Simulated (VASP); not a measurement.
Given:

```yaml
crystal:
  lattice:
    - [0.00000, 2.67297, 2.67297]
    - [2.67297, 0.00000, 2.67297]
    - [2.67297, 2.67297, 0.00000]
  atoms:
    - { symbol: Cu, position: [0.00000, 0.00000, 0.00000] }
    - { symbol: Cl, position: [0.25000, 0.25000, 0.25000] }
```

All values below come from SCAN meta-GGA, VASP's PBE PAW potentials (set 64) (plane waves; VASP 6.6.1). Run with 520 eV cut-off, 10×10×10 Γ-centred mesh, tetrahedra with Blöchl corrections, potentials Cu Cl.

**Question.** Give the energies of bands 2 to 11 at the high-symmetry points, in eV from the valence-band maximum.

**Answer.** 
```json
[
 {"band": "2", "Γ": "-5.35", "X": "-7.07", "U": "-6.73", "L": "-7.13", "W": "-6.50"},
 {"band": "3", "Γ": "-5.35", "X": "-5.49", "U": "-6.07", "L": "-5.33", "W": "-6.24"},
 {"band": "4", "Γ": "-5.35", "X": "-5.49", "U": "-5.42", "L": "-5.33", "W": "-5.57"},
 {"band": "5", "Γ": "-1.60", "X": "-1.75", "U": "-1.85", "L": "-1.52", "W": "-1.81"},
 {"band": "6", "Γ": "-1.60", "X": "-1.46", "U": "-1.52", "L": "-1.52", "W": "-1.70"},
 {"band": "7", "Γ": "0.00", "X": "-1.39", "U": "-1.43", "L": "-1.46", "W": "-1.41"},
 {"band": "8", "Γ": "0.00", "X": "-1.19", "U": "-1.10", "L": "-0.61", "W": "-1.20"},
 {"band": "9", "Γ": "0.00", "X": "-1.19", "U": "-0.95", "L": "-0.61", "W": "-0.85"},
 {"band": "10", "Γ": "0.90", "X": "3.64", "U": "4.49", "L": "3.30", "W": "5.31"},
 {"band": "11", "Γ": "7.18", "X": "4.85", "U": "5.60", "L": "7.27", "W": "5.83"}
]
```

The gap is direct, 0.90 eV, from the valence maximum at Γ to the conduction minimum at Γ.

Measured: gap 3.39 eV at 2 K (computed value off by -2.49 eV), as given by arXiv:1206.3780.

The compound is CuCl in the zinc blende structure. It was relaxed first.
